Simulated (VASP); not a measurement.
# Al2Ag2H (R-3m) in VASP: single point with PBE

Aim: the single point of Al2Ag2H with PBE.

Everything below comes from runs of VASP 6.6.1. Logs are shortened: lines on timing, memory, paths and dates and some standing lists are left out, and cuts for length are marked.

## 1. The cell of the first run

It takes space group R-3m (No. 166, trigonal). Conventional cell: a = 3.017 Å, b = 3.017 Å, c = 27.310 Å, α = 90.00°, β = 90.00°, γ = 120.00°. Al (site symmetry 3m) has 9 Al at 2.75 to 3.02 Å and 3 Ag at 2.76 Å as nearest neighbours. Ag (site symmetry 3m) is surrounded by 3 H at 2.20 Å. H (site symmetry -3m) is surrounded by 6 Ag at 2.20 Å.

## 2. Single point, PBE (1 H put on empty site 3 of 1 host cells, relaxed)

File INCAR:

```
SYSTEM = Al2Ag2H
PREC = Accurate
ENCUT = 520
EDIFF = 1E-6
ISMEAR = 0
SIGMA = 0.1
LREAL = .False.
LASPH = .True.
NELM = 100
ALGO = Normal
ISIF = 2
LWAVE = .False.
LCHARG = .False.
GGA = PE
NBANDS = 22
```

File KPOINTS:

```
regular mesh
0
Gamma
  12 12 12
  0 0 0
```

File POSCAR:

```
Al2Ag2H
1.0
    1.5085902748      0.8709850013      9.1031851294
   -1.5085902748      0.8709850013      9.1031851294
    0.0000000000     -1.7419700025      9.1031851294
Al Ag H
2 2 1
Direct
    0.3724105253      0.3724105253      0.3724105253
    0.6275894747      0.6275894747      0.6275894747
    0.8825881833      0.8825881833      0.8825881833
    0.1174118167      0.1174118167      0.1174118167
    0.5000000000      0.5000000000      0.5000000000
```

Potentials or basis: VASP PAW PBE potentials, release 64 (Al, Ag, H).

The run is started by

```
cat potpaw_PBE.64/Al/POTCAR potpaw_PBE.64/Ag/POTCAR potpaw_PBE.64/H/POTCAR > POTCAR
mpirun -np 1 vasp_std > vasp.out
```

OUTCAR:

```text
SYSTEM = Al2Ag2H
   PREC = Accurate
   ENCUT = 520
   EDIFF = 1E-6
   ISMEAR = 0
   LREAL = .False.
   LASPH = .True.
   NELM = 100
   ISIF = 2
   GGA = PE

 ion  position               nearest neighbor table
   1  0.372  0.372  0.372-   2 2.75   2 2.75   2 2.75   4 2.76   4 2.76   4 2.76
   2  0.628  0.628  0.628-   1 2.75   1 2.75   1 2.75   3 2.76   3 2.76   3 2.76
   3  0.883  0.883  0.883-   5 2.20   5 2.20   5 2.20   2 2.76   2 2.76   2 2.76   4 3.20   4 3.20
                             4 3.20
   4  0.117  0.117  0.117-   5 2.20   5 2.20   5 2.20   1 2.76   1 2.76   1 2.76   3 3.20   3 3.20
                             3 3.20
   5  0.500  0.500  0.500-   4 2.20   4 2.20   3 2.20   3 2.20   4 2.20   3 2.20

  LATTYP: Found a trigonal (rhomboedric) cell.
 ALAT       =     9.2683568657
 COS(alpha) =     0.9470132712

  Lattice vectors:

 A1 = (   1.5085902748,   0.8709850013,   9.1031851294)
 A2 = (  -1.5085902748,   0.8709850013,   9.1031851294)
 A3 = (   0.0000000000,  -1.7419700025,   9.1031851294)

Analysis of symmetry for initial positions (statically):
=====================================================================
 Subroutine PRICEL returns:
 Original cell was already a primitive cell.

 Routine SETGRP: Setting up the symmetry group for a
 trigonal (rhombohedral) supercell.

 Subroutine GETGRP returns: Found 12 space group operations
 (whereof 12 operations were pure point group operations)
 out of a pool of 12 trial point group operations.

The static configuration has the point symmetry D_3d.

Analysis of symmetry for dynamics (positions and initial velocities):
=====================================================================
 Subroutine PRICEL returns:
 Original cell was already a primitive cell.

 Routine SETGRP: Setting up the symmetry group for a
 trigonal (rhombohedral) supercell.

 Subroutine GETGRP returns: Found 12 space group operations
 (whereof 12 operations were pure point group operations)
 out of a pool of 12 trial point group operations.

The dynamic configuration has the point symmetry D_3d.

 Subroutine INISYM returns: Found 12 space group operations
 (whereof 12 operations are pure point group operations),
 and found     1 'primitive' translations

----------------------------------------------------------------------------------------

                                     Primitive cell

  volume of cell :      71.7673

  direct lattice vectors                    reciprocal lattice vectors
     1.508590275  0.870985001  9.103185129     0.331435253  0.191354233  0.036617220
    -1.508590275  0.870985001  9.103185129    -0.331435253  0.191354233  0.036617220
     0.000000000 -1.741970003  9.103185129     0.000000000 -0.382708466  0.036617220

  length of vectors
     9.268356866  9.268356866  9.268356866     0.384456227  0.384456227  0.384456227

  position of ions in fractional coordinates (direct lattice)
     0.372410525  0.372410525  0.372410525
     0.627589475  0.627589475  0.627589475
     0.882588183  0.882588183  0.882588183
     0.117411817  0.117411817  0.117411817
     0.500000000  0.500000000  0.500000000

  ion indices of the primitive-cell ions
   primitive index   ion index
                 1           1
                 2           2
                 3           3
                 4           4
                 5           5

----------------------------------------------------------------------------------------

 KPOINTS: regular mesh

Automatic generation of k-mesh.
 Grid dimensions read from file:
 generate k-points for:   12   12   12

 Generating k-lattice:

  Cartesian coordinates                     Fractional coordinates (reciprocal lattice)
     0.027619604  0.015946186  0.003051435     0.083333333 -0.000000000  0.000000000
    -0.027619604  0.015946186  0.003051435    -0.000000000  0.083333333  0.000000000
     0.000000000 -0.031892372  0.003051435     0.000000000  0.000000000  0.083333333

  Length of vectors
     0.032038019  0.032038019  0.032038019

  Shift w.r.t. Gamma in fractional coordinates (k-lattice)
     0.000000000  0.000000000  0.000000000

 Subroutine IBZKPT returns following result:
 ===========================================

 Found    189 irreducible k-points:

 Following reciprocal coordinates:
            Coordinates               Weight
  0.000000  0.000000  0.000000      1.000000
  0.083333  0.000000 -0.000000      6.000000
  0.166667  0.000000 -0.000000      6.000000
  0.250000 -0.000000 -0.000000      6.000000
  0.333333 -0.000000 -0.000000      6.000000
  0.416667 -0.000000 -0.000000      6.000000
[... 16 lines left out ...]
  0.500000  0.166667  0.000000     12.000000
 -0.416667  0.166667  0.000000     12.000000
 [... further k-points ...]
   k-points           NKPTS =    189   k-points in BZ     NKDIM =    189   number of bands    NBANDS=     22
   number of dos      NEDOS =    301   number of ions     NIONS =      5
   total plane-waves  NPLWV = 343000
   dimension x,y,z NGX =    70 NGY =   70 NGZ =   70
   dimension x,y,z NGXF=   140 NGYF=  140 NGZF=  140
   ions per type =               2   2   1
   NGX,Y,Z   is equivalent  to a cutoff of  12.56, 12.56, 12.56 a.u.
   NGXF,Y,Z  is equivalent  to a cutoff of  25.11, 25.11, 25.11 a.u.
 SYSTEM =  Al2Ag2H
   PREC   = accura    normal or accurate (medium, high low for compatibility)
   ISTART =      0    job   : 0-new  1-cont  2-samecut
   ICHARG =      2    charge: 1-file 2-atom 10-const
   ISPIN  =      1    spin polarized calculation?
   LNONCOLLINEAR =      F non collinear calculations
   LSORBIT =      F    spin-orbit coupling
   LASPH  =      T    aspherical Exc in radial PAW
   ENCUT  =  520.0 eV  38.22 Ry    6.18 a.u.  17.23 17.23 17.23*2*pi/ulx,y,z
   NELM   =    100;   NELMIN=  2; NELMDL= -5     # of ELM steps
   EDIFF  = 0.1E-05   stopping-criterion for ELM
   LREAL  =      F    real-space projection
   EDIFFG = 0.1E-04   stopping-criterion for IOM
   NSW    =      0    number of steps for IOM
   IBRION =     -1    ionic relax: 0-MD 1-quasi-New 2-CG
   NFREE  =      0    steps in history (QN), initial steepest desc. (CG)
   ISIF   =      2    stress and relaxation
   ISYM   =      2    0-nonsym 1-usesym 2-fastsym
   POTIM  = 0.5000    time-step for ionic-motion
   TEBEG  =    0.0;   TEEND  =   0.0 temperature during run
   PSTRESS=    0.0 pullay stress
   NELECT =      29.0000    total number of electrons
   NUPDOWN=      -1.0000    fix difference up-down
   EMIN   =  10.00;   EMAX   =-10.00  energy-range for DOS
   EFERMI =   0.00;   METHOD = LEGACY
   ISMEAR =     0;   SIGMA  =   0.10  broadening in eV -4-tet -1-fermi 0-gaus
   EFERMI_NEDOS =   21; number of points for ismear=-14 and -15
   IALGO  =     38    algorithm
   IMIX   =      4    mixing-type and parameters
     AMIX     =   0.40;   BMIX     =  1.00
     AMIX_MAG =   1.60;   BMIX_MAG =  1.00
  volume/ion in A,a.u.               =      14.35        96.86
  Fermi-wavevector in a.u.,A,eV,Ry     =   1.210316  2.287165 19.930682  1.464864
  Thomas-Fermi vector in A             =   2.345866
   LORBIT       =      0    0 simple, 1 ext, 2 COOP (PROOUT), +10 PAW based schemes
   GGA     = PE    functional components
   LHFCALC =     F    Hartree Fock is set to
   AEXX    =    0.0000 exact exchange contribution
   IVDW    =     0    specifies the selected vdW correction
   LEPSILON=     F    determine dielectric tensor
   LRPA    =     F    only Hartree local field effects (RPA)
 non-spin polarized calculation
 Gauss-broadening in eV      SIGMA  =   0.10
  energy-cutoff  :      520.00
  volume of cell :       71.77
 maximum number of plane-waves:      1972
 NGX is ok and might be reduce to    70
   NGX = 35   NGY = 35   NGZ = 35

 number of electron      28.9999999 magnetization

 Free energy of the ion-electron system (eV)
  ---------------------------------------------------
  ext. energy  EPLUGINS =         0.00000000
  ---------------------------------------------------
  free energy    TOTEN  =       -15.69853812 eV

  energy without entropy =      -15.69381972  energy(sigma->0) =      -15.69617892

 E-fermi :   8.2834     XC(G=0): -11.0976

 val. band max:        8.2758299778   @ k =  -0.1667   0.1667   0.1667
 cond. band min:       8.2911328183   @ k =  -0.0833   0.0833   0.0000
 fundamental gap:      0.0153028405
 Fermi energy:         8.2834338250

 k-point     1 :       0.0000    0.0000    0.0000
  band No.  band energies     occupation
      1      -2.2414      2.00000
      2      -0.6973      2.00000
      3       0.1245      2.00000
      4       1.5955      2.00000
      5       2.1858      2.00000
      6       2.6052      2.00000
[... 14 lines left out ...]
     21      18.1750      0.00000
     22      18.1750      0.00000

 k-point     2 :       0.0833    0.0000   -0.0000
  band No.  band energies     occupation
      1      -2.0877      2.00000
      2      -0.5943      2.00000
      3       0.2722      2.00000
      4       1.6656      2.00000
      5       2.2024      2.00000
      6       2.5515      2.00000
[... 14 lines left out ...]
     21      18.0851      0.00000
     22      18.5822      0.00000

 k-point     3 :       0.1667    0.0000   -0.0000
  band No.  band energies     occupation
      1      -1.6334      2.00000
      2      -0.3206      2.00000
      3       0.6716      2.00000
      4       1.8317      2.00000
      5       2.2096      2.00000
      6       2.4442      2.00000
[... 14 lines left out ...]
     21      16.7998      0.00000
     22      17.7380      0.00000

 k-point     4 :       0.2500   -0.0000   -0.0000
  band No.  band energies     occupation
      1      -0.9027      2.00000
      2       0.0052      2.00000
      3       1.1577      2.00000
      4       1.8853      2.00000
      5       2.1187      2.00000
      6       2.5194      2.00000
[... 14 lines left out ...]
     21      15.7448      0.00000
     22      16.7041      0.00000

 k-point     5 :       0.3333   -0.0000   -0.0000
  band No.  band energies     occupation
      1      -0.0053      2.00000
      2       0.2800      2.00000
      3       1.4517      2.00000
      4       1.7780      2.00000
      5       2.0142      2.00000
      6       2.8361      2.00000
[... 14 lines left out ...]
     21      15.2529      0.00000
     22      15.8690      0.00000

 k-point     6 :       0.4167   -0.0000   -0.0000
  band No.  band energies     occupation
      1       0.2467      2.00000
      2       1.0394      2.00000
      3       1.4617      2.00000
      4       1.8941      2.00000
      5       1.9951      2.00000
      6       2.8344      2.00000
[... 14 lines left out ...]
     21      14.8043      0.00000
     22      15.3063      0.00000

 k-point     7 :       0.5000   -0.0000   -0.0000
  band No.  band energies     occupation
      1       0.2665      2.00000
      2       1.3045      2.00000
      3       1.4115      2.00000
      4       1.9630      2.00000
      5       2.5265      2.00000
      6       2.7157      2.00000
[... 324 lines left out ...]
      6       2.3868      2.00000
[... 14 lines left out ...]
     21      15.8388      0.00000
     22      17.5662      0.00000

 k-point    21 :       0.3333    0.1667   -0.0000
  band No.  band energies     occupation
      1      -0.4642      2.00000
      2       0.1585      2.00000
      3       1.3429      2.00000
      4       2.1342      2.00000
      5       2.2105      2.00000
      6       2.3445      2.00000
[... 14 lines left out ...]
     21      15.6720      0.00000
     22      16.0899      0.00000

 k-point    22 :       0.4167    0.1667    0.0000
  band No.  band energies     occupation
      1       0.2637      2.00000
      2       0.5549      2.00000
      3       1.6612      2.00000
      4       1.9832      2.00000
      5       2.2053      2.00000
      6       2.5180      2.00000
[... 14 lines left out ...]
     21      14.1863      0.00000
     22      15.6310      0.00000

 k-point    23 :       0.5000    0.1667    0.0000
  band No.  band energies     occupation
      1       0.4053      2.00000
      2       1.3379      2.00000
      3       1.7416      2.00000
      4       2.1190      2.00000
      5       2.2068      2.00000
      6       2.5177      2.00000
[... 14 lines left out ...]
     21      13.2032      0.00000
     22      14.7469      0.00000

 k-point    24 :      -0.4167    0.1667    0.0000
  band No.  band energies     occupation
      1       0.4329      2.00000
      2       1.6063      2.00000
      3       1.6689      2.00000
      4       2.1515      2.00000
      5       2.4285      2.00000
      6       2.6025      2.00000
[... 14 lines left out ...]
     21      13.4162      0.00000
     22      14.0884      0.00000

 [... further k-points ...]
[... 5 lines left out ...]
  --------------------------------------------------------------------------------------
  -------------------------------------------------------------------------------------
  Total       -0.0380625     -0.0380625     -0.0468960      0.0000000     -0.0000000      0.0000000
  in kB       -0.8497297     -0.8497297     -1.0469353      0.0000000     -0.0000000      0.0000000
  external PRESSURE =      -0.9154649 kB  Pullay stress =       0.0000000 kB

 VOLUME and BASIS-vectors are now :
 -----------------------------------------------------------------------------
  energy-cutoff  :      520.00
  volume of cell :       71.77
      direct lattice vectors                 reciprocal lattice vectors
     1.508590275  0.870985001  9.103185129     0.331435253  0.191354233  0.036617220
    -1.508590275  0.870985001  9.103185129    -0.331435253  0.191354233  0.036617220
     0.000000000 -1.741970003  9.103185129     0.000000000 -0.382708466  0.036617220

 POSITION                                       TOTAL-FORCE (eV/Angst)
 -----------------------------------------------------------------------------------
      0.00000      0.00000     10.17037        -0.000000     -0.000000     -0.002651
      0.00000      0.00000     17.13919        -0.000000      0.000000      0.002651
      0.00000      0.00000     24.10309        -0.000000     -0.000000     -0.002144
      0.00000      0.00000      3.20646        -0.000000      0.000000      0.002144
      0.00000      0.00000     13.65478         0.000000      0.000000      0.000000
 -----------------------------------------------------------------------------------
    total drift:                                0.000000      0.000000     -0.000000

  FREE ENERGIE OF THE ION-ELECTRON SYSTEM (eV)
  ---------------------------------------------------
  free  energy   TOTEN  =       -15.6985381153 eV

  energy  without entropy=      -15.6938197208  energy(sigma->0) =      -15.69617892
```

Run time: 29 min. Hardware: 1 thread of Intel Xeon Platinum 8259CL at 2.50GHz (Skylake/Cascade Lake), shared host; peak memory 0.88 GiB.

What came out:

| Item | Value |
| --- | --- |
| Free energy | -15.6985 eV |
| Pressure | -0.1 GPa |
| Band gap on the k mesh | none (metal or under the smearing width) |

Forces on the atoms (eV/Å):
```
Al   0.000  0.000 -0.003
Al   0.000  0.000  0.003
Ag   0.000  0.000 -0.002
Ag   0.000  0.000  0.002
H    0.000  0.000  0.000
```
